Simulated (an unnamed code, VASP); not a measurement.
## LiY3: VASP beside the unnamed code

```
CELL_PARAMETERS angstrom
-2.36719 2.36719 5.32664
2.36719 -2.36719 5.32664
2.36719 2.36719 -5.32664
ATOMIC_POSITIONS crystal
Y 0.50000 0.50000 0.00000
Y 0.25000 0.75000 0.50000
Y 0.75000 0.25000 0.50000
Li 0.00000 0.00000 0.00000
```

The cell comes from a database or a generator and needn't be the stable form of this composition.

Alike in both runs: task relaxation of cell and atoms; functional RPBE; dispersion D3(BJ); k mesh 6 × 6 × 6; occupations fermi-dirac, width 0.05 eV; no spin polarisation.

```csv
,VASP,unnamed code
version,VASP 6.6.1,unnamed code
potentials or method,"VASP PAW PBE potentials, release 64 (Y_sv, Li_sv)",unnamed-code PAW
plane-wave cutoff (eV),600,420
valence electrons in the cell,36,36
```

VASP gave:

```
gap on the k mesh at the Fermi level, each at its own relaxed structure (eV) : none
relaxed volume (Å³/atom)                                                     : 19.01
relaxed cell length with the largest relative difference (Å)                 : 5.284
energy change over the relaxation (meV/atom)                                 : -638
```

Q: What did the unnamed code give for the same quantities?

A: gap on the k mesh at the Fermi level, each at its own relaxed structure (eV): none; relaxed volume (Å³/atom): 19.08; relaxed cell length with the largest relative difference (Å): 5.293; energy change over the relaxation (meV/atom): -625.

A gap of «none» marks a metal or a gap that the smearing closes.

Caveats: the volume moved by over 15 %; pairwise dispersion overbinds metals, which lowers pressure and volume; the cutoff is under 1.25 times the usual one of these potentials, so pressure, stress and relaxed cells hold a basis-set (Pulay) error (VASP); the PAW data sets were made with another functional, which shifts forces and pressure a little (VASP); the plane-wave basis is chosen anew once the cell has moved, so the energies of steps on either side of that aren't comparable (unnamed code); the PAW data sets come from PBE, with cores solved anew for the run's functional, which leaves a small shift of forces and pressure (unnamed code).

Cost of the runs:

|  | VASP | unnamed code |
| --- | --- | --- |
| wall time | not given | 18 s |
| run on | 1 core | 2 threads |
| processor | Intel Xeon 6975P-C (Granite Rapids) | Intel Xeon Platinum 8259CL (Skylake/Cascade Lake) |
| launch command | `mpirun -np 1 vasp_std > vasp.out` | `dft run input.yaml --threads 2 --pin off --max-ram 5632MiB --backend cpu --events-out ev --progress --plain --runs-dir out` |

Each time is that of a single run on a shared host, so it is rough. The unnamed code's time covers its whole relaxation, of 8 steps. The unnamed code was a development build. These times show the scale of the cost.
